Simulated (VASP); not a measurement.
Here is a VASP 6.6.1 calculation.

File INCAR:

```
ADDGRID  = False        
ALGO     = Normal         # electronic algorithm
EDIFF    = 1E-8           # SCF threshold, eV
ENCUT    = 900            # plane-wave cutoff, eV
ISIF     = 2              # what is computed and relaxed
ISMEAR   = 0              # smearing method
LASPH    = True           # aspherical terms in the spheres
LCHARG   = False          # write CHGCAR
LMIXTAU  = True         
LREAL    = False          # projectors in reciprocal space
LWAVE    = False          # write WAVECAR
METAGGA  = R2SCAN         # meta-GGA
NBANDS   = 24             # bands
NELM     = 100            # most SCF steps
PREC     = Accurate       # precision mode
SIGMA    = 0.02           # smearing width, eV
```

Contents of KPOINTS:

```
k-points
0
Gamma
  7 7 7
```

The input POSCAR:

```
HfTaN2
1.0
    1.5863159867      0.9158599620      5.1343890851
   -1.5863159867      0.9158599620      5.1343890851
    0.0000000000     -1.8317199239      5.1343890851
Ta Hf N
1 1 2
Direct
    0.5000000000      0.5000000000      0.5000000000
    0.0000000000      0.0000000000      0.0000000000
    0.7497020000      0.7497020000      0.7497020000
    0.2502980000      0.2502980000      0.2502980000
```

Potentials or basis: VASP PAW PBE potentials, release 64 (Ta_pv, Hf_pv, N_s).

Command:

```bash
$ cat potpaw_PBE.64/Ta_pv/POTCAR potpaw_PBE.64/Hf_pv/POTCAR potpaw_PBE.64/N_s/POTCAR > POTCAR
$ mpirun -np 1 vasp_std > vasp.out
```

**Question.** Predict the largest force.

**Answer.** 0.123 eV/Å.

**Question.** What does it give for the band gap on the k mesh?

**Answer.** None (metal or under the smearing width).

**Question.** Estimate the pressure.

**Answer.** -4.1 GPa.

Stress tensor (GPa, compression positive):
```
-4.38  0.00  0.00
 0.00 -4.38  0.00
 0.00  0.00 -3.68
```

Caveat: the PAW data sets were made with another functional, which shifts forces and pressure a little. Spin-orbit coupling is left out, which matters for the levels of Hf, Ta.

Run time: the r2SCAN single point behind this (4 atoms in its input) took 16 min on one MPI rank of Intel Xeon 6975P-C (Granite Rapids). The host was shared with other jobs.
